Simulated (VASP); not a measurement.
## Lattice of MgMnGe across functionals and dispersion corrections

Which functional gives the lattice of MgMnGe as experiment finds it, and is a dearer one worth its cost? The levels: PBEsol, LDA, PBE, r2SCAN and PBEsol + D3(BJ). The start is a cell from a database of measured crystal structures.

Method: PBEsol, spin-polarised from a ferromagnetic start; plane waves and PAW (Mg, Mn_pv, Ge_d), in the first sound run; inputs show where later runs differ, in VASP 6.6.1.

### 1. Set-up

Before any relaxation, the start is as follows. It takes space group P4/nmm (No. 129, tetragonal). Conventional cell: a = 3.970 Å, b = 3.970 Å, c = 6.552 Å, α = 90.00°, β = 90.00°, γ = 90.00°. Nearest to Mg lie 5 Ge at 2.71 to 2.87 Å and 4 Mn at 2.97 Å. Mn has 4 Ge at 2.57 Å and 4 Mn at 2.81 Å and 4 Mg at 2.97 Å nearest. Nearest to Ge lie 4 Mn at 2.57 Å and 5 Mg at 2.71 to 2.87 Å. Farther neighbours are not listed.

### 2. Relaxation with PBEsol

The start need not lie at this functional's minimum. ISIF = 3 frees volume, shape and positions, and EDIFFG sets the threshold on forces and stress at which the search stops. PBEsol restores the gradient expansion of exchange and is tuned for the cells of solids.

File INCAR:

```
SYSTEM = MgMnGe
PREC = Accurate
ENCUT = 520
EDIFF = 1E-06
NELM = 100
ISMEAR = -1
SIGMA = 0.05
LREAL = .FALSE.
ALGO = Normal
GGA = PS
NBANDS = 43
ISPIN = 2
MAGMOM = 0 0 4 4 0 0
LASPH = .TRUE.
LMAXMIX = 4
LORBIT = 11
LWAVE = .FALSE.
LCHARG = .FALSE.
KPAR = 2
IBRION = 2
NSW = 60
ISIF = 3
EDIFFG = -0.01
```

File POSCAR:

```
MgMnGe
1.0
    3.9700000000      0.0000000000      0.0000000000
    0.0000000000      3.9700000000      0.0000000000
    0.0000000000      0.0000000000      6.5520000000
Mg Mn Ge
2 2 2
Direct
    0.5000000000      0.0000000000      0.1623000000
    0.0000000000      0.5000000000      0.8377000000
    0.0000000000      0.0000000000      0.5000000000
    0.5000000000      0.5000000000      0.5000000000
    0.5000000000      0.0000000000      0.7483000000
    0.0000000000      0.5000000000      0.2517000000
```

File KPOINTS:

```
Automatic mesh
0
Gamma
6 6 4
0 0 0
```

Potentials, in the order of the species: Mg, Mn_pv and Ge_d (PBE family, release 64).

Run with:

```sh
$ mpirun -np 2 vasp_std
```

What it wrote:

```text
[banner, memory and clock lines left out]
running    2 mpi-ranks, on    1 nodes
 distrk:  each k-point on    1 cores,    2 groups
 distr:  one band on    1 cores,    1 groups

 POSCAR found type information on POSCAR MgMnGe
 POSCAR found :  3 types and       6 ions
|                                                                             |
|               ----> ADVICE to this user running VASP <----                  |
|                                                                             |
|     You enforced a specific xc type in the INCAR file but a different       |
|     [... a line on the potential file left out ...]
|     I HOPE YOU KNOW WHAT YOU ARE DOING!                                     |
|                                                                             |

 LDA part: xc-table for (Slater+PW92), standard interpolation
 POSCAR, INCAR and KPOINTS ok, starting setup
 FFT: planning ... GRIDC
 FFT: planning ... GRID_SOFT
 FFT: planning ... GRID
 WAVECAR not read
 entering main loop
       N       E                     dE             d eps       ncg     rms          rms(c)
DAV:   1     0.608721622735E+03    0.60872E+03   -0.29320E+04  6688   0.286E+03
DAV:   2     0.566555615692E+02   -0.55207E+03   -0.52270E+03  5168   0.726E+02
DAV:   3    -0.318917424527E+02   -0.88547E+02   -0.86002E+02  5475   0.189E+02
DAV:   4    -0.364635392963E+02   -0.45718E+01   -0.45514E+01  6041   0.459E+01
DAV:   5    -0.365680117859E+02   -0.10447E+00   -0.10444E+00  5854   0.808E+00    0.203E+01
DAV:   6    -0.404363968619E+02   -0.38684E+01   -0.37350E+01  5648   0.444E+01    0.299E+01
DAV:   7    -0.336226675426E+02    0.68137E+01   -0.39396E+01  5690   0.375E+01    0.603E+00
DAV:   8    -0.336685269803E+02   -0.45859E-01   -0.13637E+00  5676   0.678E+00    0.209E+00
DAV:   9    -0.336507940904E+02    0.17733E-01   -0.19145E-01  6003   0.212E+00    0.128E+00
DAV:  10    -0.336549141014E+02   -0.41200E-02   -0.18411E-02  5697   0.684E-01    0.606E-01
DAV:  11    -0.336563572771E+02   -0.14432E-02   -0.42562E-03  6143   0.428E-01    0.362E-01
DAV:  12    -0.336567922891E+02   -0.43501E-03   -0.23520E-03  5969   0.280E-01    0.124E-01
DAV:  13    -0.336568951547E+02   -0.10287E-03   -0.44721E-04  5864   0.998E-02    0.613E-02
DAV:  14    -0.336568823453E+02    0.12809E-04   -0.35954E-05  6095   0.422E-02    0.222E-02
DAV:  15    -0.336568826157E+02   -0.27044E-06   -0.91411E-06  5032   0.166E-02
   1 F= -.33656883E+02 E0= -.33637409E+02  d E =-.336569E+02  mag=     4.8801
 curvature:   0.00 expect dE= 0.000E+00 dE for cont linesearch  0.000E+00
 trial: gam= 0.00000 g(F)=  0.108E+00 g(S)=  0.502E+00 ort = 0.000E+00 (trialstep = 0.100E+01)
 search vector abs. value=  0.610E+00
 bond charge predicted
       N       E                     dE             d eps       ncg     rms          rms(c)
DAV:   1    -0.489130860277E+02   -0.15256E+02   -0.16084E+02  5888   0.119E+02    0.376E+01
DAV:   2    -0.665991057790E+02   -0.17686E+02   -0.17480E+02  5492   0.989E+01    0.581E+01
DAV:   3    -0.346175696002E+02    0.31982E+02   -0.20018E+02  5699   0.752E+01    0.152E+01
DAV:   4    -0.343006799727E+02    0.31689E+00   -0.59273E+00  5643   0.120E+01    0.918E+00
DAV:   5    -0.340921399255E+02    0.20854E+00   -0.39306E-01  5919   0.358E+00    0.651E+00
DAV:   6    -0.340125663984E+02    0.79574E-01   -0.28453E-01  5812   0.301E+00    0.202E+00
DAV:   7    -0.339987022573E+02    0.13864E-01   -0.44474E-02  6437   0.142E+00    0.679E-01
DAV:   8    -0.339959307857E+02    0.27715E-02   -0.10014E-02  6268   0.660E-01    0.294E-01
DAV:   9    -0.339959287489E+02    0.20367E-05   -0.10830E-03  5778   0.233E-01    0.147E-01
DAV:  10    -0.339960045709E+02   -0.75822E-04   -0.12412E-04  6151   0.101E-01    0.439E-02
DAV:  11    -0.339960137226E+02   -0.91517E-05   -0.22552E-05  5733   0.285E-02    0.159E-02
DAV:  12    -0.339960134127E+02    0.30984E-06   -0.47293E-06  5420   0.187E-02
   2 F= -.33996013E+02 E0= -.33985189E+02  d E =-.339131E+00  mag=     3.6294
[... from here on, the cycles between the ionic steps are left out ...]
   3 F= -.33997883E+02 E0= -.33986809E+02  d E =-.341000E+00  mag=     3.6545
   4 F= -.33997868E+02 E0= -.33986685E+02  d E =-.340986E+00  mag=     3.6637
   5 F= -.34015289E+02 E0= -.34004269E+02  d E =-.174208E-01  mag=     3.6481
   6 F= -.34019319E+02 E0= -.34008378E+02  d E =-.214506E-01  mag=     3.6376
   7 F= -.34019329E+02 E0= -.34008391E+02  d E =-.214612E-01  mag=     3.6372
   8 F= -.34019879E+02 E0= -.34008707E+02  d E =-.549868E-03  mag=     3.6438
   9 F= -.34019877E+02 E0= -.34008714E+02  d E =-.547911E-03  mag=     3.6436
 curvature:  -0.54 expect dE=-0.853E-04 dE for cont linesearch -0.672E-05
 ZBRENT: accuracy reached
 trial: gam= 0.06136 g(F)=  0.615E-04 g(S)=  0.974E-04 ort = 0.108E-03 (trialstep = 0.113E+01)
 search vector abs. value=  0.176E-03
 bond charge predicted
       N       E                     dE             d eps       ncg     rms          rms(c)
DAV:   1    -0.340218181995E+02   -0.19407E-02   -0.37590E-02  6632   0.155E+00    0.383E-01
DAV:   2    -0.340238912250E+02   -0.20730E-02   -0.19543E-02  5719   0.119E+00    0.568E-01
DAV:   3    -0.340201040852E+02    0.37871E-02   -0.82102E-03  5754   0.760E-01    0.875E-02
DAV:   4    -0.340199913620E+02    0.11272E-03   -0.40662E-04  5969   0.128E-01    0.381E-02
DAV:   5    -0.340199813893E+02    0.99727E-05   -0.44209E-05  5647   0.533E-02    0.146E-02
DAV:   6    -0.340199801375E+02    0.12517E-05   -0.78399E-06  6646   0.263E-02    0.709E-03
DAV:   7    -0.340199800943E+02    0.43216E-07   -0.40100E-07  2718   0.542E-03
  10 F= -.34019980E+02 E0= -.34008848E+02  d E =-.102693E-03  mag=     3.6364
 trial-energy change:   -0.000103  1 .order   -0.000095   -0.000188   -0.000003
 step:   1.1496(harm=  1.1531)  dis= 0.00138  next Energy=   -34.019980 (dE=-0.103E-03)
 reached required accuracy - stopping structural energy minimisation
```

Elapsed: 7.1 min, on 2 MPI ranks of Intel Xeon 6975P-C (Granite Rapids), shared host; peak memory 0.74 GiB; 13 min of CPU time.

The logs omit lines about the potential files and the build; timing stands in the text.

Parts of OUTCAR (step 2):

```text
ion  position               nearest neighbor table
   1  0.500  0.000  0.162-   5 2.71   6 2.87   6 2.87   6 2.87   6 2.87   3 2.97   3 2.97   4 2.97
                             4 2.97   2 3.52   2 3.52   2 3.52   2 3.52
   2  0.000  0.500  0.838-   6 2.71   5 2.87   5 2.87   5 2.87   5 2.87   3 2.97   4 2.97   4 2.97
                             3 2.97   1 3.52   1 3.52   1 3.52   1 3.52
   3  0.000  0.000  0.500-   5 2.57   6 2.57   6 2.57   5 2.57   4 2.81   4 2.81   4 2.81   4 2.81
                             1 2.97   2 2.97   2 2.97   1 2.97
   4  0.500  0.500  0.500-   5 2.57   6 2.57   5 2.57   6 2.57   3 2.81   3 2.81   3 2.81   3 2.81
                             2 2.97   1 2.97   2 2.97   1 2.97
   5  0.500  0.000  0.748-   3 2.57   4 2.57   4 2.57   3 2.57   1 2.71   2 2.87   2 2.87   2 2.87
                             2 2.87
   6  0.000  0.500  0.252-   3 2.57   4 2.57   3 2.57   4 2.57   2 2.71   1 2.87   1 2.87   1 2.87
                             1 2.87

  LATTYP: Found a simple tetragonal cell.
 ALAT       =     3.9700000000
 C/A-ratio  =     1.6503778338

 Subroutine GETGRP returns: Found 16 space group operations
 (whereof  8 operations were pure point group operations)

The static configuration has the point symmetry D_2d.
 The point group associated with its full space group is D_4h.

 Found     30 irreducible k-points:

   k-points           NKPTS =     30   k-points in BZ     NKDIM =     30   number of bands    NBANDS=     43

   dimension x,y,z NGX =    30 NGY =   30 NGZ =   50
   dimension x,y,z NGXF=    60 NGYF=   60 NGZF=  100

   ENCUT  =  520.0 eV  38.22 Ry    6.18 a.u.   7.38  7.38 12.18*2*pi/ulx,y,z

   NELECT =      58.0000    total number of electrons

 k-points in reciprocal lattice and weights: Automatic mesh
   0.00000000  0.00000000  0.00000000       0.007
   0.16666667  0.00000000  0.00000000       0.028
   0.33333333  0.00000000  0.00000000       0.028
   0.50000000  0.00000000  0.00000000       0.014
   0.16666667  0.16666667  0.00000000       0.028
   0.33333333  0.16666667  0.00000000       0.056
   0.50000000  0.16666667  0.00000000       0.028
   0.33333333  0.33333333  0.00000000       0.028
   0.50000000  0.33333333  0.00000000       0.028
[...]
0.50000000  0.33333333  0.50000000       0.028
   0.50000000  0.50000000  0.50000000       0.007

 average (electrostatic) potential at core
       1 -34.8602       2 -34.8602       3 -67.7967       4 -67.7967       5 -71.9942
       6 -71.9942

 E-fermi :   6.3258

 spin component 1
 k-point     1 :       0.0000    0.0000    0.0000
  band No.  band energies     occupation
    ...
     26       4.8041      1.00000
     27       4.9989      1.00000
     28       5.9248      0.99967
     29       5.9766      0.99907
     30       5.9766      0.99907
     31       7.1279      0.00000
     32       7.4595      0.00000
     33       9.1900      0.00000
     34       9.6988      0.00000
     35       9.6988      0.00000
    ...

 k-point     2 :       0.1667    0.0000    0.0000
  band No.  band energies     occupation
    ...
     26       4.6866      1.00000
     27       5.2067      1.00000
     28       5.4868      1.00000
     29       5.7695      0.99999
     30       5.8178      0.99996
     31       7.2401      0.00000
     32       7.6348      0.00000
     33       7.7032      0.00000
     34       9.6849      0.00000
     35       9.9357      0.00000
    ...

 k-point     3 :       0.3333    0.0000    0.0000
  band No.  band energies     occupation
    ...
     26       4.8544      1.00000
     27       4.9961      1.00000
     28       5.3160      1.00000
     29       5.3508      1.00000
     30       5.3521      1.00000
     31       6.4294      0.11200
     32       6.5155      0.02205
     33       7.7484      0.00000
     34       9.4218      0.00000
     35      10.1358      0.00000
    ...

 k-point     4 :       0.5000    0.0000    0.0000
  band No.  band energies     occupation
    ...
     28       4.8818      1.00000
     29       5.1017      1.00000
     30       5.1017      1.00000
     31       5.9645      0.99927
     32       5.9645      0.99927
     33       8.6208      0.00000
     34       8.6208      0.00000
     35      11.0037      0.00000
     36      11.0037      0.00000
     37      12.8446      0.00000
    ...

 k-point     5 :       0.1667    0.1667    0.0000
  band No.  band energies     occupation
    ...
     26       4.7365      1.00000
     27       4.9162      1.00000
     28       5.2597      1.00000
     29       5.6108      1.00000
     30       5.6524      1.00000
     31       7.0694      0.00000
     32       7.7384      0.00000
     33       7.7534      0.00000
     34       7.8054      0.00000
     35      10.2095      0.00000
    ...

 k-point     6 :       0.3333    0.1667    0.0000
  band No.  band energies     occupation
    ...
     26       4.5101      1.00000
     27       4.8330      1.00000
     28       5.0080      1.00000
     29       5.3379      1.00000
     30       5.4960      1.00000
     31       6.4389      0.09434
     32       6.6723      0.00098
     33       7.0724      0.00000
     34       7.7992      0.00000
     35      10.4021      0.00000
    ...

  Total        0.0158722      0.0158722      0.0023829      0.0000000      0.0000000      0.0000000
  in kB        0.2697614      0.2697614      0.0405002      0.0000000      0.0000000      0.0000000
  external PRESSURE =       0.1933410 kB  Pullay stress =       0.0000000 kB

  energy-cutoff  :      520.00
  volume of cell :       94.27
      direct lattice vectors                 reciprocal lattice vectors
     3.824997937  0.000000000  0.000000000     0.261438050  0.000000000  0.000000000
     0.000000000  3.824997937 -0.000000000    -0.000000000  0.261438050  0.000000000
    -0.000000000 -0.000000000  6.443243211    -0.000000000  0.000000000  0.155201343

 POSITION                                       TOTAL-FORCE (eV/Angst)
 -----------------------------------------------------------------------------------
      1.91250     -0.00000      1.08457        -0.000000     -0.000000      0.005487
      3.82500      1.91250      5.35867         0.000000      0.000000     -0.005487
     -0.00000      3.82500      3.22162         0.000000      0.000000      0.000000
      1.91250      1.91250      3.22162        -0.000000     -0.000000      0.000000
      1.91250      3.82500      4.74329        -0.000000     -0.000000      0.000638
     -0.00000      1.91250      1.69996         0.000000      0.000000     -0.000638
 -----------------------------------------------------------------------------------
    total drift:                                0.000000      0.000000     -0.000000

  FREE ENERGIE OF THE ION-ELECTRON SYSTEM (eV)
  ---------------------------------------------------
  free  energy   TOTEN  =       -34.0199800943 eV

  energy  without entropy=      -33.9977157229  energy(sigma->0) =      -34.00884791

 reached required accuracy - stopping structural energy minimisation

 total charge
# of ion       s       p       d       tot
------------------------------------------
    1        0.182   0.154   0.031   0.366
    2        0.182   0.154   0.031   0.366
    3        0.321   6.306   5.187  11.814
    4        0.321   6.306   5.187  11.814
    5        1.120   1.385  10.041  12.547
    6        1.120   1.385  10.041  12.547
--------------------------------------------------
tot          3.246  15.689  30.520  49.455

 magnetization (x)
# of ion       s       p       d       tot
------------------------------------------
    1       -0.006  -0.009  -0.001  -0.017
    2       -0.006  -0.009  -0.001  -0.017
    3        0.010   0.013   1.946   1.970
    4        0.010   0.013   1.946   1.970
    5       -0.009  -0.102   0.009  -0.101
    6       -0.009  -0.102   0.009  -0.101
--------------------------------------------------
tot         -0.009  -0.196   3.909   3.704

[... 6 further parts left out ...]
```

CONTCAR:

```
MgMnGe
   1.00000000000000
     3.8249979366261160    0.0000000000000000    0.0000000000000000
     0.0000000000000000    3.8249979366261160   -0.0000000000000000
    -0.0000000000000000   -0.0000000000000000    6.4432432107562372
  Mg              Mn              Ge
     2     2     2
Direct
     0.5000000000000000    0.0000000000000000    0.1683265925403952
     1.0000000000000000    0.5000000000000000    0.8316734074596048
     0.0000000000000000    1.0000000000000000    0.5000000000000000
     0.5000000000000000    0.5000000000000000    0.5000000000000000
     0.5000000000000000    1.0000000000000000    0.7361646951321429
     0.0000000000000000    0.5000000000000000    0.2638353048678568
```

The magnetic state follows from one typed start and may not be the lowest. The k-mesh is coarse for a metal. The PAW data sets were made with PBE, which is usual practice but a small mismatch for other functionals. After so large a change of volume the plane waves of the start cell no longer fit, so the final stress carries a basis-set error. The run keeps the 16 symmetry operations of its start, so it cannot find a distortion of lower symmetry.

Step by step:

| step | energy less that of the first step (eV) | largest force (eV/Å) | pressure (GPa) | volume (Å³) |
| --- | --- | --- | --- | --- |
| 1 | 0.0000 | 0.9731 | -7.03 | 103.27 |
| 2 | -0.3391 | 0.2665 | 1.45 | 92.38 |
| 3 | -0.3410 | 0.3280 | 0.82 | 92.94 |
| 4 | -0.3410 | 0.3495 | 0.59 | 93.14 |
| 5 | -0.3584 | 0.1639 | 0.33 | 93.65 |
| 6 | -0.3624 | 0.0355 | 0.20 | 94.04 |
| 7 | -0.3624 | 0.0291 | 0.20 | 94.06 |
| 8 | -0.3630 | 0.0222 | -0.15 | 94.38 |
| 9 | -0.3630 | 0.0226 | -0.08 | 94.37 |
| 10 | -0.3631 | 0.0055 | 0.02 | 94.27 |

| conventional cell, symmetrised | before | after | change |
| --- | --- | --- | --- |
| a (Å) | 3.970 | 3.825 | -3.7 % |
| b (Å) | 3.970 | 3.825 | -3.7 % |
| c (Å) | 6.552 | 6.443 | -1.7 % |
| volume (Å³/atom) | 17.21 | 15.71 | -8.7 % |

The atoms that moved most (Å, as changes of fractional coordinates times the final cell):

| atom | dx | dy | dz | length |
| --- | --- | --- | --- | --- |
| Ge6 | 0.000 | 0.000 | 0.078 | 0.078 |
| Ge5 | 0.000 | 0.000 | -0.078 | 0.078 |
| Mg2 | 0.000 | 0.000 | -0.039 | 0.039 |
| Mg1 | 0.000 | 0.000 | 0.039 | 0.039 |

Final coordinates:

```xyz
6
Lattice="3.8250 0.0000 0.0000 0.0000 3.8250 0.0000 0.0000 0.0000 6.4432" Properties=species:S:1:pos:R:3 pbc="T T T"
Mg    1.9125    0.0000    1.0846
Mg    0.0000    1.9125    5.3587
Mn    0.0000    0.0000    3.2216
Mn    1.9125    1.9125    3.2216
Ge    1.9125    0.0000    4.7433
Ge    0.0000    1.9125    1.7000
```

Numbers from this step:

| Quantity | Value |
| --- | --- |
| electrons | 58 |
| bands | 43 |
| irreducible k-points | 30 |
| symmetry operations | 16 |
| free energy (TOTEN) | -34.02 eV |
| energy at zero smearing | -34.01 eV |
| Fermi energy | 6.326 eV |
| pressure | 0.01933 GPa |
| moment of the cell, from the last line of the log | 3.636 μB |
| metallic | yes |
| SCF cycles over all ionic steps | 85 |

Spin moment in the PAW sphere by atom:

| atom | spin moment in the PAW sphere (μB) |
| --- | --- |
| Mg1 | -0.02 |
| Mg2 | -0.02 |
| Mn3 | 1.97 |
| Mn4 | 1.97 |
| Ge5 | -0.10 |
| Ge6 | -0.10 |

It ends with a largest force of 0.005 eV/Å and a pressure of 0.02 GPa. The volume lies -8.7 % from that of the database's start, which holds the thermal and zero-point expansion of its experiment. The conventional cell has a = 3.825 and c = 6.443 Å. The largest moment is 1.97 μB.

[end of part 1 of 3]

[Lines on the potential files, build, host, timing and source positions are cut from VASP's logs without a mark.]

[Logs are printed without paths, hosts, clocks, repeated set-up lines and the standing remarks that a program may print on its own settings, such as how far it seeks lower states.]

[Hosts, paths, dates, database ids (printed as entryN), source tags and the programs' standing remarks are cut or masked in the printed files.]

[A measured line is paired with the nearest computed mode of its activity, which favours agreement.]

[In band tables of VASP the shares of atoms and orbitals are scaled to a sum of 1 inside the atoms' spheres.]
